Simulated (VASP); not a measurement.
# TePd (P6_3/mmc) in VASP: a series of runs, part 2 of 3

VASP 6.6.1. Earlier steps stand in the parts before.

## (3) Single point, PBEsol

Contents of INCAR:

```
PREC = Accurate
ENCUT = 520
EDIFF = 1E-7
ISMEAR = 0
SIGMA = 0.15
LREAL = False
LASPH = True
NELM = 60
ALGO = Normal
ISIF = 2
LWAVE = False
LCHARG = False
GGA = PS
NBANDS = 24
```

Contents of KPOINTS:

```
regular mesh
0
Gamma
  12 12 10
```

Contents of POSCAR:

```
TePd
1.0
    4.3832338832      0.0000000000      0.0000000000
   -2.1916169416      3.7959918936      0.0000000000
    0.0000000000      0.0000000000      5.0894929343
Te Pd
2 2
Direct
    0.3333333333      0.6666666667      0.2500000000
    0.6666666667      0.3333333333      0.7500000000
    0.0000000000      0.0000000000      0.0000000000
    0.0000000000      0.0000000000      0.5000000000
```

Potentials or basis: VASP PAW PBE potentials, release 64 (Te, Pd).

On the command line:

```
cat potpaw_PBE.64/Te/POTCAR potpaw_PBE.64/Pd/POTCAR > POTCAR
mpirun -np 1 vasp_std > vasp.out
```

OUTCAR:

```text
PREC = Accurate
   ENCUT = 520
   EDIFF = 1E-7
   ISMEAR = 0
   LREAL = False
   LASPH = True
   NELM = 60
   ISIF = 2
   GGA = PS

 ion  position               nearest neighbor table
   1  0.333  0.667  0.250-   3 2.83   4 2.83   3 2.83   4 2.83   3 2.83   4 2.83   2 3.59   2 3.59
                             2 3.59   2 3.59   2 3.59   2 3.59
   2  0.667  0.333  0.750-   3 2.83   4 2.83   3 2.83   4 2.83   3 2.83   4 2.83   1 3.59   1 3.59
                             1 3.59   1 3.59   1 3.59   1 3.59
   3  0.000  0.000  0.000-   4 2.54   4 2.54   1 2.83   2 2.83   2 2.83   1 2.83   2 2.83   1 2.83

   4  0.000  0.000  0.500-   3 2.54   3 2.54   1 2.83   2 2.83   2 2.83   1 2.83   2 2.83   1 2.83

  LATTYP: Found a hexagonal cell.
 ALAT       =     4.3832338832
 C/A-ratio  =     1.1611273936

  Lattice vectors:

 A1 = (   4.3832338832,   0.0000000000,   0.0000000000)
 A2 = (  -2.1916169416,   3.7959918936,   0.0000000000)
 A3 = (   0.0000000000,   0.0000000000,   5.0894929343)

Analysis of symmetry for initial positions (statically):
=====================================================================
 Subroutine PRICEL returns:
 Original cell was already a primitive cell.

 Routine SETGRP: Setting up the symmetry group for a
 hexagonal supercell.

 Subroutine GETGRP returns: Found 24 space group operations
 (whereof 12 operations were pure point group operations)
 out of a pool of 24 trial point group operations.

The static configuration has the point symmetry D_3d.
 The point group associated with its full space group is D_6h.

Analysis of symmetry for dynamics (positions and initial velocities):
=====================================================================
 Subroutine PRICEL returns:
 Original cell was already a primitive cell.

 Routine SETGRP: Setting up the symmetry group for a
 hexagonal supercell.

 Subroutine GETGRP returns: Found 24 space group operations
[... 120 lines left out ...]
   NUPDOWN=      -1.0000    fix difference up-down
   EMIN   =  10.00;   EMAX   =-10.00  energy-range for DOS
   EFERMI =   0.00;   METHOD = LEGACY
   ISMEAR =     0;   SIGMA  =   0.15  broadening in eV -4-tet -1-fermi 0-gaus
   EFERMI_NEDOS =   21; number of points for ismear=-14 and -15
   IALGO  =     38    algorithm
   IMIX   =      4    mixing-type and parameters
     AMIX     =   0.40;   BMIX     =  1.00
     AMIX_MAG =   1.60;   BMIX_MAG =  1.00
  volume/ion in A,a.u.               =      21.17       142.87
  Fermi-wavevector in a.u.,A,eV,Ry     =   1.183568  2.236620 19.059504  1.400834
  Thomas-Fermi vector in A             =   2.319800
   LORBIT       =      0    0 simple, 1 ext, 2 COOP (PROOUT), +10 PAW based schemes
   GGA     = PS    functional components
   LHFCALC =     F    Hartree Fock is set to
   AEXX    =    0.0000 exact exchange contribution
   IVDW    =     0    specifies the selected vdW correction
   LEPSILON=     F    determine dielectric tensor
   LRPA    =     F    only Hartree local field effects (RPA)
 non-spin polarized calculation
 Gauss-broadening in eV      SIGMA  =   0.15
  energy-cutoff  :      520.00
  volume of cell :       84.68
 maximum number of plane-waves:      2298
 NGX is ok and might be reduce to    36
   NGX = 17   NGY = 17   NGZ = 19

 number of electron      32.0000002 magnetization

 Free energy of the ion-electron system (eV)
  ---------------------------------------------------
  ext. energy  EPLUGINS =         0.00000000
  ---------------------------------------------------
  free energy    TOTEN  =       -20.08808490 eV

  energy without entropy =      -20.05841798  energy(sigma->0) =      -20.07325144

 E-fermi :   8.9959     XC(G=0): -11.2810

 val. band max:        8.9938499872   @ k =   0.2500   0.0833   0.4000
 cond. band min:       9.0011367748   @ k =   0.0833   0.0833   0.5000
 fundamental gap:      0.0072867876
 Fermi energy:         8.9959119859

 k-point     1 :       0.0000    0.0000    0.0000
  band No.  band energies     occupation
      1      -4.4719      2.00000
      2      -1.5192      2.00000
      3       3.0497      2.00000
      4       3.3107      2.00000
      5       3.3107      2.00000
      6       3.8549      2.00000
[... 637 lines left out ...]
     23      15.8603      0.00000
     24      16.4682      0.00000

 [... further k-points ...]
[... 5 lines left out ...]
  --------------------------------------------------------------------------------------
  -------------------------------------------------------------------------------------
  Total       -2.8965608     -2.8965608      6.6977837      0.0000000      0.0000000      0.0000000
  in kB      -54.8023018    -54.8023018    126.7206121      0.0000000      0.0000000      0.0000000
  external PRESSURE =       5.7053362 kB  Pullay stress =       0.0000000 kB

 VOLUME and BASIS-vectors are now :
 -----------------------------------------------------------------------------
  energy-cutoff  :      520.00
  volume of cell :       84.68
      direct lattice vectors                 reciprocal lattice vectors
     4.383233883  0.000000000  0.000000000     0.228142058  0.131717879  0.000000000
    -2.191616942  3.795991894  0.000000000     0.000000000  0.263435758  0.000000000
     0.000000000  0.000000000  5.089492934     0.000000000  0.000000000  0.196483228

 POSITION                                       TOTAL-FORCE (eV/Angst)
 -----------------------------------------------------------------------------------
     -0.00000      2.53066      1.27237        -0.000000     -0.000000      0.000000
      2.19162      1.26533      3.81712         0.000000      0.000000      0.000000
      0.00000      0.00000      0.00000         0.000000      0.000000      0.000000
      0.00000      0.00000      2.54475         0.000000      0.000000      0.000000
 -----------------------------------------------------------------------------------
    total drift:                               -0.000000      0.000000      0.000000

  FREE ENERGIE OF THE ION-ELECTRON SYSTEM (eV)
  ---------------------------------------------------
  free  energy   TOTEN  =       -20.0880848970 eV

  energy  without entropy=      -20.0584179811  energy(sigma->0) =      -20.07325144
```

stdout:

```text
POSCAR found type information on POSCAR TePd
 POSCAR found :  2 types and       4 ions
 scaLAPACK will be used
 -----------------------------------------------------------------------------
|                                                                             |
|                                                                             |
|     You enforced a specific xc type in the INCAR file but a different       |
|     I HOPE YOU KNOW WHAT YOU ARE DOING!                                     |
|                                                                             |
 -----------------------------------------------------------------------------

 LDA part: xc-table for (Slater+PW92), standard interpolation
 POSCAR, INCAR and KPOINTS ok, starting setup
 FFT: planning ... GRIDC
 FFT: planning ... GRID_SOFT
 FFT: planning ... GRID
 WAVECAR not read
 entering main loop
```

It took 6.1 min on 1 thread of Intel Xeon 8259CL, shared host; peak memory 0.36 GiB.

Results:

- Free energy: -20.0881 eV
- Pressure: 0.6 GPa
- Band gap on the k mesh: zero (bands 16 and 17 overlap by 1.56 eV)

Levels at points of the mesh, in eV from the Fermi level:
```
           k point  band 14  band 15  band 16  band 17  band 18  band 19
(0.00, 0.00, 0.00)    -1.39     0.68     0.83     1.26     1.26     1.78
(0.50, 0.00, 0.00)    -1.96    -1.46    -1.40     1.12     2.23     3.45
(0.00, 0.00, 0.50)    -1.95     0.73     0.73     0.73     0.73     4.35
(0.50, 0.00, 0.50)    -2.61    -0.56    -0.56     0.22     0.22     4.07
```

Caveat: the stress differs along the axes, from -5 to 13 GPa; the PAW data sets were made with another functional, which shifts forces and pressure a little; spin-orbit coupling is left out, which moves the levels of the heavy elements.

## (4) Single point, PBEsol

Contents of INCAR:

```
PREC = Accurate ; ENCUT = 520
EDIFF = 1E-6 ; ISMEAR = 0
SIGMA = 0.15 ; LREAL = F
LASPH = T ; NELM = 60
ALGO = Normal ; ISIF = 2
LWAVE = F ; LCHARG = T
GGA = PS ; LELF = T
LVHAR = T ; NBANDS = 24
```

Contents of KPOINTS:

```
Automatic mesh
0
Gamma
  12 12 10
```

Contents of POSCAR:

```
TePd
1.0
    3.9072740334      0.0000000000      0.0000000000
   -1.9536370167      3.3837985724      0.0000000000
    0.0000000000      0.0000000000      6.4049547027
Te Pd
2 2
Direct
    0.3333333333      0.6666666667      0.2500000000
    0.6666666667      0.3333333333      0.7500000000
    0.0000000000      0.0000000000      0.0000000000
    0.0000000000      0.0000000000      0.5000000000
```

Potentials or basis: VASP PAW PBE potentials, release 64 (Te, Pd).

On the command line:

```
cat potpaw_PBE.64/Te/POTCAR potpaw_PBE.64/Pd/POTCAR > POTCAR
mpirun -np 1 vasp_std > vasp.out
```

OUTCAR:

```text
PREC = Accurate
   ENCUT = 520
   EDIFF = 1E-6
   ISMEAR = 0
   LREAL = F
   LASPH = T
   NELM = 60
   ISIF = 2
   GGA = PS

 ion  position               nearest neighbor table
   1  0.333  0.667  0.250-   3 2.77   4 2.77   3 2.77   4 2.77   3 2.77   4 2.77
   2  0.667  0.333  0.750-   3 2.77   4 2.77   3 2.77   4 2.77   3 2.77   4 2.77
   3  0.000  0.000  0.000-   1 2.77   2 2.77   1 2.77   2 2.77   2 2.77   1 2.77   4 3.20   4 3.20

   4  0.000  0.000  0.500-   1 2.77   2 2.77   1 2.77   2 2.77   2 2.77   1 2.77   3 3.20   3 3.20

  LATTYP: Found a hexagonal cell.
 ALAT       =     3.9072740334
 C/A-ratio  =     1.6392386733

  Lattice vectors:

 A1 = (   3.9072740334,   0.0000000000,   0.0000000000)
 A2 = (  -1.9536370167,   3.3837985724,   0.0000000000)
 A3 = (   0.0000000000,   0.0000000000,   6.4049547027)

Analysis of symmetry for initial positions (statically):
=====================================================================
 Subroutine PRICEL returns:
 Original cell was already a primitive cell.

 Routine SETGRP: Setting up the symmetry group for a
 hexagonal supercell.

 Subroutine GETGRP returns: Found 24 space group operations
 (whereof 12 operations were pure point group operations)
 out of a pool of 24 trial point group operations.

The static configuration has the point symmetry D_3d.
 The point group associated with its full space group is D_6h.

Analysis of symmetry for dynamics (positions and initial velocities):
=====================================================================
 Subroutine PRICEL returns:
 Original cell was already a primitive cell.

 Routine SETGRP: Setting up the symmetry group for a
 hexagonal supercell.

 Subroutine GETGRP returns: Found 24 space group operations
 (whereof 12 operations were pure point group operations)
 out of a pool of 24 trial point group operations.

The dynamic configuration has the point symmetry D_3d.
[... 116 lines left out ...]
   NUPDOWN=      -1.0000    fix difference up-down
   EMIN   =  10.00;   EMAX   =-10.00  energy-range for DOS
   EFERMI =   0.00;   METHOD = LEGACY
   ISMEAR =     0;   SIGMA  =   0.15  broadening in eV -4-tet -1-fermi 0-gaus
   EFERMI_NEDOS =   21; number of points for ismear=-14 and -15
   IALGO  =     38    algorithm
   IMIX   =      4    mixing-type and parameters
     AMIX     =   0.40;   BMIX     =  1.00
     AMIX_MAG =   1.60;   BMIX_MAG =  1.00
  volume/ion in A,a.u.               =      21.17       142.87
  Fermi-wavevector in a.u.,A,eV,Ry     =   1.183568  2.236620 19.059504  1.400834
  Thomas-Fermi vector in A             =   2.319800
   LORBIT       =      0    0 simple, 1 ext, 2 COOP (PROOUT), +10 PAW based schemes
   GGA     = PS    functional components
   LHFCALC =     F    Hartree Fock is set to
   AEXX    =    0.0000 exact exchange contribution
   IVDW    =     0    specifies the selected vdW correction
   LEPSILON=     F    determine dielectric tensor
   LRPA    =     F    only Hartree local field effects (RPA)
 non-spin polarized calculation
 Gauss-broadening in eV      SIGMA  =   0.15
  energy-cutoff  :      520.00
  volume of cell :       84.68
 maximum number of plane-waves:      2299
 NGX is ok and might be reduce to    30
   NGX = 15   NGY = 15   NGZ = 23

 number of electron      31.9999991 magnetization

 Free energy of the ion-electron system (eV)
  ---------------------------------------------------
  ext. energy  EPLUGINS =         0.00000000
  ---------------------------------------------------
  free energy    TOTEN  =       -20.14599121 eV

  energy without entropy =      -20.12385511  energy(sigma->0) =      -20.13492316

 E-fermi :   9.1103     XC(G=0): -11.2936

 val. band max:        9.0872118005   @ k =   0.2500   0.0000   0.4000
 cond. band min:       9.1186567563   @ k =   0.3333   0.2500   0.2000
 fundamental gap:      0.0314449558
 Fermi energy:         9.1102553749

 k-point     1 :       0.0000    0.0000    0.0000
  band No.  band energies     occupation
      1      -4.3979      2.00000
      2      -2.6820      2.00000
      3       2.2259      2.00000
      4       4.1048      2.00000
      5       4.1048      2.00000
      6       4.9528      2.00000
[... 637 lines left out ...]
     23      16.4616      0.00000
     24      17.2041      0.00000

 [... further k-points ...]
[... 5 lines left out ...]
  --------------------------------------------------------------------------------------
  -------------------------------------------------------------------------------------
  Total        1.5988459      1.5988459     -2.8085856      0.0000000     -0.0000000     -0.0000000
  in kB       30.2498163     30.2498163    -53.1378302      0.0000000     -0.0000000     -0.0000000
  external PRESSURE =       2.4539341 kB  Pullay stress =       0.0000000 kB

 VOLUME and BASIS-vectors are now :
 -----------------------------------------------------------------------------
  energy-cutoff  :      520.00
  volume of cell :       84.68
      direct lattice vectors                 reciprocal lattice vectors
     3.907274033  0.000000000  0.000000000     0.255932907  0.147762932  0.000000000
    -1.953637017  3.383798572  0.000000000     0.000000000  0.295525865  0.000000000
     0.000000000  0.000000000  6.404954703     0.000000000  0.000000000  0.156129129

 POSITION                                       TOTAL-FORCE (eV/Angst)
 -----------------------------------------------------------------------------------
     -0.00000      2.25587      1.60124        -0.000000     -0.000000      0.000000
      1.95364      1.12793      4.80372         0.000000     -0.000000      0.000000
      0.00000      0.00000      0.00000        -0.000000      0.000000      0.000000
      0.00000      0.00000      3.20248        -0.000000      0.000000      0.000000
 -----------------------------------------------------------------------------------
    total drift:                               -0.000000      0.000000      0.000000

  FREE ENERGIE OF THE ION-ELECTRON SYSTEM (eV)
  ---------------------------------------------------
  free  energy   TOTEN  =       -20.1459912065 eV

  energy  without entropy=      -20.1238551083  energy(sigma->0) =      -20.13492316
```

OSZICAR:

```text
N       E                     dE             d eps       ncg     rms          rms(c)
DAV:   1     0.168764950025E+03    0.16876E+03   -0.13881E+04  5472   0.118E+03
DAV:   2    -0.137032857605E+02   -0.18247E+03   -0.16987E+03  6424   0.242E+02
DAV:   3    -0.203346794127E+02   -0.66314E+01   -0.65396E+01  6744   0.465E+01
DAV:   4    -0.204227608417E+02   -0.88081E-01   -0.88062E-01  6280   0.568E+00
DAV:   5    -0.204249249489E+02   -0.21641E-02   -0.21641E-02  6872   0.865E-01    0.154E+01
DAV:   6    -0.202182191122E+02    0.20671E+00   -0.81713E-01  5816   0.838E+00    0.932E+00
DAV:   7    -0.201909101067E+02    0.27309E-01   -0.30380E-01  5640   0.568E+00    0.287E+00
DAV:   8    -0.201460425986E+02    0.44868E-01   -0.13374E-01  5824   0.355E+00    0.825E-01
DAV:   9    -0.201463146176E+02   -0.27202E-03   -0.50415E-03  6648   0.395E-01    0.536E-01
DAV:  10    -0.201461044303E+02    0.21019E-03   -0.17212E-03  5896   0.292E-01    0.155E-01
DAV:  11    -0.201460052653E+02    0.99165E-04   -0.12934E-04  6608   0.114E-01    0.910E-02
DAV:  12    -0.201459928297E+02    0.12436E-04   -0.40583E-05  6224   0.439E-02    0.276E-02
DAV:  13    -0.201459913081E+02    0.15216E-05   -0.34934E-06  6192   0.146E-02    0.811E-03
DAV:  14    -0.201459912065E+02    0.10166E-06   -0.19393E-07  3304   0.319E-03
   1 F= -.20145991E+02 E0= -.20134923E+02  d E =-.221361E-01
```

Wall time 5.3 min (1 thread of Intel Xeon 8259CL, shared host); peak memory 0.35 GiB.

What came out:

| Item | Value |
| --- | --- |
| Free energy | -20.1460 eV |
| Pressure | 0.2 GPa |
| Band gap on the k mesh | zero (bands 16 and 17 overlap by 1.47 eV) |

Levels at points of the mesh, in eV from the Fermi level:
```tsv
k point	band 13	band 14	band 15	band 16	band 17	band 18	band 19	band 20
(0.00, 0.00, 0.00)	-1.41	-0.55	-0.55	-0.48	2.17	2.17	3.30	3.56
(0.50, 0.00, 0.00)	-2.52	-2.52	-2.22	-1.28	0.24	2.18	3.70	4.30
(0.00, 0.00, 0.50)	-2.13	-2.13	1.04	1.04	1.04	1.04	4.69	4.69
(0.50, 0.00, 0.50)	-2.39	-2.39	-0.23	-0.23	0.49	0.49	2.51	2.51
```

Caveat: the stress differs along the axes, from -5 to 3 GPa; the PAW data sets were made with another functional, which shifts forces and pressure a little; spin-orbit coupling is left out, which moves the levels of the heavy elements.

## (5) Single point, PBEsol

Contents of INCAR:

```
ALGO = Normal ; EDIFF = 1E-6
ENCUT = 520 ; GGA = PS
ISIF = 2 ; ISMEAR = 0
LASPH = True ; LCHARG = False
LREAL = False ; LWAVE = False
NBANDS = 24 ; NELM = 80
PREC = Accurate ; SIGMA = 0.15
```

Contents of KPOINTS:

```
k-points
0
Gamma
  12 12 10
```

Contents of POSCAR:

```
TePd
1.0
    4.2691198190      0.0000000000      0.0000000000
   -2.1345599095      3.6971662150      0.0000000000
    0.0000000000      0.0000000000      5.3652148362
Te Pd
2 2
Direct
    0.3333333333      0.6666666667      0.2500000000
    0.6666666667      0.3333333333      0.7500000000
    0.0000000000      0.0000000000      0.0000000000
    0.0000000000      0.0000000000      0.5000000000
```

On the command line:

```
cat potpaw_PBE.64/Te/POTCAR potpaw_PBE.64/Pd/POTCAR > POTCAR
mpirun -np 1 vasp_std > vasp.out
```

It took 4.8 min on 1 thread of Intel Xeon 8259CL, shared host; peak memory 0.35 GiB.

Results (log left out):

| Quantity | Value |
| --- | --- |
| Free energy | -20.4325 eV |
| Pressure | -0.7 GPa |
| Band gap on the k mesh | zero (bands 16 and 17 overlap by 1.36 eV) |

Stress tensor (GPa, compression positive):
```
-3.06  0.00  0.00
 0.00 -3.06  0.00
 0.00  0.00  4.17
```

Levels at points of the mesh, in eV from the Fermi level:
| k point | band 13 | band 14 | band 15 | band 16 | band 17 | band 18 | band 19 | band 20 |
| --- | --- | --- | --- | --- | --- | --- | --- | --- |
| (0.00, 0.00, 0.00) | -1.26 | -1.26 | 0.25 | 0.71 | 1.54 | 1.54 | 1.97 | 3.01 |
| (0.50, 0.00, 0.00) | -2.10 | -1.90 | -1.80 | -1.76 | 1.03 | 2.25 | 3.67 | 4.14 |
| (0.00, 0.00, 0.50) | -1.87 | -1.87 | 0.80 | 0.80 | 0.80 | 0.80 | 4.44 | 4.44 |
| (0.50, 0.00, 0.50) | -2.64 | -2.64 | -0.50 | -0.50 | 0.35 | 0.35 | 3.74 | 3.74 |

Caveat: the stress differs along the axes, from -3 to 4 GPa; the PAW data sets were made with another functional, which shifts forces and pressure a little; spin-orbit coupling is left out, which moves the levels of the heavy elements.

[end of part 2 of 3]

The gap in the log of VASP goes by the Fermi energy; the results here count the filled bands.